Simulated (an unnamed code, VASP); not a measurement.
**Cross-check of Ba8F15 (V_F) between VASP and the unnamed code**

Wanted: the spread between two codes on one cell, functional and k mesh. The cell is taken from a series of runs on this material, whose earlier steps may have relaxed, scaled, displaced or heated it; both programs get it as it stands.

Method: plane waves, with VASP 6.6.1 beside it; PBE0, in the unnamed code.

## Step 1: The structure

The cell holds 23 atoms: 8 Ba and 15 F. Its edges and angles: a = 8.680 Å, b = 8.680 Å, c = 8.680 Å, α = 60.0°, β = 60.0°, γ = 60.0°. It derives from BaF2 (BaF2 (Fm-3m)). Nearest the centre at fractional (0.875, 0.375, 0.375): Ba3 at 2.66 Å, Ba8 at 2.67 Å, Ba2 at 2.67 Å, Ba4 at 2.68 Å, F20 at 3.10 Å, F9 at 3.10 Å, F13 at 3.11 Å, F18 at 3.11 Å. The cell carries charge −1.

As a file:

```
Ba F
1.0
     0.00000    6.13797    6.13797
     6.13797    0.00000    6.13797
     6.13797    6.13797    0.00000
Ba F
8 15
Direct
  0.99942 0.00017 0.00166
  0.00044 0.99872 0.50189
  0.00046 0.50032 0.00036
  0.00046 0.50037 0.50189
  0.50026 0.00007 0.00173
  0.50023 0.00013 0.50085
  0.50028 0.49928 0.00170
  0.49887 0.50028 0.50195
  0.12793 0.12198 0.12360
  0.37582 0.37417 0.37571
  0.12805 0.12193 0.62941
  0.37583 0.37405 0.87733
  0.12802 0.62791 0.12353
  0.37583 0.87569 0.37568
  0.12506 0.62494 0.62665
  0.37503 0.87494 0.87653
  0.62506 0.12492 0.12647
  0.62210 0.12193 0.62942
  0.87430 0.37422 0.87721
  0.62217 0.62775 0.12360
  0.87423 0.87571 0.37569
  0.62204 0.62794 0.62945
  0.87426 0.87568 0.87730
```

## Step 2: VASP: single point, PBE0

A single point takes one fixed geometry, so differences don't come from the geometry; what else differs is listed under the comparison.

Lines of VASP's logs that name or quote its potential files are left out.

The run reads the wave functions of an earlier VASP run, which isn't shown here.

File INCAR:

```
SYSTEM = Ba8F15
PREC = Accurate
ENCUT = 520
EDIFF = 1E-06
NELM = 100
ISMEAR = 0
SIGMA = 0.01
LREAL = Auto
ALGO = Normal
LHFCALC = .TRUE.
AEXX = 0.25
GGA = PE
LASPH = .TRUE.
NELECT = 186
NBANDS = 116
PRECFOCK = Fast
LORBIT = 11
LWAVE = .FALSE.
LCHARG = .FALSE.
ISIF = 2
```

File POSCAR:

```
Ba8F15
1.0
    0.0000000000      6.1379716480      6.1379716480
    6.1379716480      0.0000000000      6.1379716480
    6.1379716480      6.1379716480      0.0000000000
Ba F
8 15
Direct
    0.9994163632      0.0001705853      0.0016642976
    0.0004374109      0.9987188815      0.5018863835
    0.0004614710      0.5003248617      0.0003563950
    0.0004615675      0.5003662563      0.5018918260
    0.5002597357      0.0000692669      0.0017266900
    0.5002290731      0.0001326221      0.5008545054
    0.5002790278      0.4992811108      0.0016999068
    0.4988657013      0.5002801767      0.5019454882
    0.1279298341      0.1219838594      0.1236046543
    0.3758234871      0.3741662841      0.3757080012
    0.1280486896      0.1219344404      0.6294136597
    0.3758301984      0.3740525811      0.8773299710
    0.1280249707      0.6279148209      0.1235266823
    0.3758314951      0.8756928558      0.3756797214
    0.1250577528      0.6249391115      0.6266481763
    0.3750348611      0.8749390092      0.8765285867
    0.6250641585      0.1249207699      0.1264728736
    0.6220973753      0.1219265184      0.6294182775
    0.8742960640      0.3742168655      0.8772105015
    0.6221662207      0.6277463260      0.1235952677
    0.8742281415      0.8757056945      0.3756869728
    0.6220382273      0.6279394310      0.6294537464
    0.8742596132      0.8756753211      0.8772994850
```

File KPOINTS:

```
Automatic mesh
0
Gamma
1 1 1
0 0 0
```

PAW data sets: Ba_sv and F (PBE family, release 64).

Command:

```console
export OMP_NUM_THREADS=3
mpirun -np 1 vasp_gam
```

Numbers of over 12 decimals in the logs are rounded to 6 here.

What it wrote:

```text
[banner, memory and clock lines left out]
running    1 mpi-ranks, on    1 nodes
 distrk:  each k-point on    1 cores,    1 groups
 distr:  one band on    1 cores,    1 groups
 Offloading initialized ...    1 GPUs detected
 POSCAR found type information on POSCAR BaF
 POSCAR found :  2 types and      23 ions
 LDA part: xc-table for (Slater+PW92), standard interpolation
 found WAVECAR, reading the header
 POSCAR, INCAR and KPOINTS ok, starting setup
 FFT: planning ... GRIDC
 FFT: planning ... GRID_SOFT
 FFT: planning ... GRID
 reading WAVECAR
 the WAVECAR file was read successfully
 initial charge from wavefunction
 entering main loop
       N       E                     dE             d eps       ncg     rms          rms(c)
DAV:   1    -0.155945635246E+03   -0.15595E+03   -0.34864E+00   248   0.742E+00    0.136E+00
DAV:   2    -0.155969040676E+03   -0.23405E-01   -0.37362E-01   288   0.183E+00    0.909E-01
DAV:   3    -0.155947315391E+03    0.21725E-01   -0.84112E-02   280   0.943E-01    0.629E-01
DAV:   4    -0.155946259485E+03    0.10559E-02   -0.12887E-02   272   0.321E-01    0.437E-01
DAV:   5    -0.155944688899E+03    0.15706E-02   -0.25961E-03   276   0.177E-01    0.211E-01
DAV:   6    -0.155944295267E+03    0.39363E-03   -0.64733E-04   268   0.960E-02    0.105E-01
DAV:   7    -0.155944188865E+03    0.10640E-03   -0.13590E-04   312   0.415E-02    0.616E-02
DAV:   8    -0.155944166564E+03    0.22301E-04   -0.53520E-05   276   0.262E-02    0.382E-02
DAV:   9    -0.155944167435E+03   -0.87136E-06   -0.20050E-05   316   0.140E-02    0.235E-02
DAV:  10    -0.155944170522E+03   -0.30873E-05   -0.42079E-06   220   0.819E-03    0.141E-02
DAV:  11    -0.155944172996E+03   -0.24741E-05   -0.18419E-06   164   0.540E-03    0.846E-03
DAV:  12    -0.155944174714E+03   -0.17174E-05   -0.86424E-07   172   0.363E-03    0.519E-03
DAV:  13    -0.155944175818E+03   -0.11048E-05   -0.39592E-07   172   0.222E-03    0.329E-03
DAV:  14    -0.155944176489E+03   -0.67068E-06   -0.18624E-07   172   0.144E-03
   1 F= -.15594418E+03 E0= -.15594418E+03  d E =-.459873E-26
```

OUTCAR, selected parts (step 2):

```text
NELECT = 186

 ion  position               nearest neighbor table
   1  0.999  0.000  0.002-  11 2.64  13 2.64   9 2.64  23 2.65  21 2.65  19 2.65  17 2.65  16 2.66
                             7 4.33   5 4.33   6 4.33   3 4.34   4 4.34   2 4.34   2 4.34   4 4.34
   2  0.000  0.999  0.502-  15 2.65  14 2.66  23 2.66  21 2.66   9 2.68  18 2.68  11 2.68   4 4.33
                             3 4.33   8 4.33   6 4.34   5 4.34   1 4.34   1 4.34   5 4.34   6 4.34
   3  0.000  0.500  0.000-  15 2.65  23 2.66  12 2.66  19 2.66  20 2.68  13 2.68   9 2.68   8 4.33
                             2 4.33   4 4.33   7 4.34   5 4.34   1 4.34   1 4.34   5 4.34   7 4.34
   4  0.000  0.500  0.502-  15 2.65  19 2.66  21 2.66  10 2.66  13 2.68  22 2.68  11 2.68   2 4.33
                             8 4.33   3 4.33   1 4.34   7 4.34   6 4.34   6 4.34   7 4.34   1 4.34
   5  0.500  0.000  0.002-  18 2.64  20 2.64   9 2.64  14 2.65  12 2.65  23 2.65  17 2.65  16 2.66
                             6 4.33   1 4.33   7 4.33   3 4.34   2 4.34   8 4.34   8 4.34   2 4.34
   6  0.500  0.000  0.501-  11 2.64  22 2.64  18 2.64  21 2.65  14 2.65  10 2.65  17 2.65  16 2.66
                             5 4.33   7 4.33   1 4.33   2 4.34   8 4.34   4 4.34   4 4.34   8 4.34
   7  0.500  0.499  0.002-  20 2.64  22 2.64  13 2.64  10 2.65  19 2.65  12 2.65  17 2.65  16 2.66
                             1 4.33   6 4.33   5 4.33   8 4.34   3 4.34   4 4.34   4 4.34   3 4.34
   8  0.499  0.500  0.502-  15 2.65  12 2.66  10 2.66  14 2.66  22 2.68  20 2.68  18 2.68   4 4.33
                             3 4.33   2 4.33   7 4.34   6 4.34   5 4.34   5 4.34   6 4.34   7 4.34
   9  0.128  0.122  0.124-   1 2.64   5 2.64   2 2.68   3 2.68
  10  0.376  0.374  0.376-   7 2.65   6 2.65   4 2.66   8 2.66
  11  0.128  0.122  0.629-   6 2.64   1 2.64   2 2.68   4 2.68
  12  0.376  0.374  0.877-   5 2.65   7 2.65   3 2.66   8 2.66
  13  0.128  0.628  0.124-   7 2.64   1 2.64   3 2.68   4 2.68
  14  0.376  0.876  0.376-   5 2.65   6 2.65   2 2.66   8 2.66
  15  0.125  0.625  0.627-   3 2.65   2 2.65   8 2.65   4 2.65
  16  0.375  0.875  0.877-   5 2.66   1 2.66   7 2.66   6 2.66
  17  0.625  0.125  0.126-   1 2.65   7 2.65   6 2.65   5 2.65
  18  0.622  0.122  0.629-   6 2.64   5 2.64   2 2.68   8 2.68
  19  0.874  0.374  0.877-   7 2.65   1 2.65   4 2.66   3 2.66
  20  0.622  0.628  0.124-   7 2.64   5 2.64   3 2.68   8 2.68
  21  0.874  0.876  0.376-   6 2.65   1 2.65   4 2.66   2 2.66
  22  0.622  0.628  0.629-   6 2.64   7 2.64   8 2.68   4 2.68
  23  0.874  0.876  0.877-   5 2.65   1 2.65   3 2.66   2 2.66

  LATTYP: Found a face centered cubic cell.
 ALAT       =    12.2759432960

 Subroutine GETGRP returns: Found  1 space group operations
 (whereof  1 operations were pure point group operations)

The static configuration has the point symmetry C_1 .

 Found      1 irreducible k-points:

   k-points           NKPTS =      1   k-points in BZ     NKDIM =      1   number of bands    NBANDS=    116

   dimension x,y,z NGX =    70 NGY =   70 NGZ =   70
   dimension x,y,z NGXF=   140 NGYF=  140 NGZF=  140

   ENCUT  =  520.0 eV  38.22 Ry    6.18 a.u.  16.14 16.14 16.14*2*pi/ulx,y,z

 k-points in reciprocal lattice and weights: Automatic mesh
   0.00000000  0.00000000  0.00000000       1.000

  exchange ACFDT corr.  =         0.00000000  see jH, gK, PRB 81, 115126

 average (electrostatic) potential at core
       1 -33.1282       2 -33.0383       3 -33.0374       4 -33.0391       5 -33.1284
       6 -33.1272       7 -33.1283       8 -33.0386       9 -69.9058      10 -69.9587
      11 -69.9058      12 -69.9586      13 -69.9060      14 -69.9587      15 -69.9056
      16 -69.9377      17 -70.0002      18 -69.9056      19 -69.9586      20 -69.9059
      21 -69.9586      22 -69.9059      23 -69.9585

 E-fermi :   3.0738

 k-point     1 :       0.0000    0.0000    0.0000
  band No.  band energies     occupation
    ...
     89      -4.2945      2.00000
     90      -4.2536      2.00000
     91      -4.2535      2.00000
     92      -4.2534      2.00000
     93       2.9993      2.00000
     94       5.5463      0.00000
     95       5.5474      0.00000
     96       5.5481      0.00000
     97       6.0915      0.00000
     98       7.6201      0.00000
    ...

  Total       16.4758173     16.4767407     16.4741464     -0.0140332     -0.0203089     -0.0213456
  in kB       57.0759198     57.0791187     57.0701316     -0.0486141     -0.0703546     -0.0739461
  external PRESSURE =      57.0750567 kB  Pullay stress =       0.0000000 kB

  energy-cutoff  :      520.00
  volume of cell :      462.49
      direct lattice vectors                 reciprocal lattice vectors
     0.000000000  6.137971648  6.137971648    -0.081460135  0.081460135  0.081460135
     6.137971648  0.000000000  6.137971648     0.081460135 -0.081460135  0.081460135
     6.137971648  6.137971648  0.000000000     0.081460135  0.081460135 -0.081460135

 POSITION                                       TOTAL-FORCE (eV/Angst)
 -----------------------------------------------------------------------------------
      0.01126      6.14460      6.13544         0.008871     -0.008480     -0.009082
      9.21067      3.08325      6.13279         0.116441     -0.115461      0.115023
      3.07317      0.00502      3.07381         0.114373      0.114954     -0.117320
      6.15183      3.08343      3.07407        -0.115747     -0.115544     -0.115674
      0.01102      3.08118      3.07101         0.009191      0.008699      0.009730
      3.07504      6.14462      3.07121        -0.009483     -0.009613      0.009570
      3.07501      3.08113      6.13527        -0.008408      0.008236     -0.008950
      6.15163      6.14295      6.13273        -0.115841      0.115238      0.115364
      1.50742      1.54391      1.53396        -0.066332     -0.001067      0.001190
      4.60271      4.61288      4.60342        -0.013732      0.001000     -0.000164
      4.61175      4.64928      1.53439         0.000845      0.062042      0.002006
      7.68095      7.69186      4.60276        -0.000170      0.016228      0.000839
      4.61233      1.54402      4.63994        -0.001792     -0.001662      0.063313
      7.68089      4.61275      7.68182         0.001072      0.000963      0.013887
      7.68221      4.61395      4.60346        -0.000679      0.000048     -0.001555
     10.75046      7.68206      7.67230        -0.000328      0.001157      0.001095
      1.54305      4.61291      4.60339         0.000727      0.000936     -0.001716
      4.61173      7.68177      4.56680        -0.001763     -0.000994     -0.063381
      7.68123     10.75070      7.66334         0.001748      0.003402     -0.017794
      4.61171      4.57746      7.67193         0.000330     -0.066614      0.001406
      7.68101      7.67194     10.74104         0.002297     -0.013713      0.000243
      7.71784      7.68162      7.67233         0.061548      0.000354      0.001899
     10.75971     10.75102     10.74105         0.016832     -0.000110      0.000070
 -----------------------------------------------------------------------------------
    total drift:                                0.006259      0.007478     -0.001586

  FREE ENERGIE OF THE ION-ELECTRON SYSTEM (eV)
  ---------------------------------------------------
  free  energy   TOTEN  =      -155.9441764891 eV

  energy  without entropy=     -155.9441764891  energy(sigma->0) =     -155.94417649

 total charge
# of ion       s       p       d       tot
------------------------------------------
    1        2.006   5.665   0.217   7.888
    2        2.024   5.643   0.223   7.890
    3        2.024   5.643   0.223   7.891
    4        2.024   5.643   0.223   7.890
    5        2.006   5.665   0.217   7.888
    6        2.006   5.665   0.217   7.888
    7        2.006   5.665   0.217   7.888
    8        2.024   5.643   0.223   7.890
    9        1.746   4.402   0.000   6.148
   10        1.745   4.404   0.000   6.150
   11        1.746   4.402   0.000   6.148
   12        1.745   4.404   0.000   6.150
   13        1.746   4.402   0.000   6.148
   14        1.745   4.404   0.000   6.150
   15        1.759   4.380   0.000   6.139
   16        1.745   4.405   0.000   6.150
   17        1.745   4.406   0.000   6.151
   18        1.746   4.402   0.000   6.148
   19        1.745   4.404   0.000   6.150
   20        1.746   4.402   0.000   6.148
   21        1.745   4.404   0.000   6.150
   22        1.746   4.402   0.000   6.148
   23        1.745   4.404   0.000   6.150
--------------------------------------------------
tot         42.315 111.262   1.760 155.337
```

The run ends at a pressure of 5.71 GPa, with forces up to 0.20 eV/Å.

(Part 1 of 2 ends here.)

[Lines on the potential files, build, host, timing and source positions are cut from VASP's logs without a mark.]

[Logs are printed without paths, hosts, clocks, repeated set-up lines and the standing remarks that a program may print on its own settings, such as how far it seeks lower states.]

[Hosts, paths, dates, database ids (printed as entryN), source tags and the programs' standing remarks are cut or masked in the printed files.]

[VASP runs that did not converge can be left out without a line of their own.]
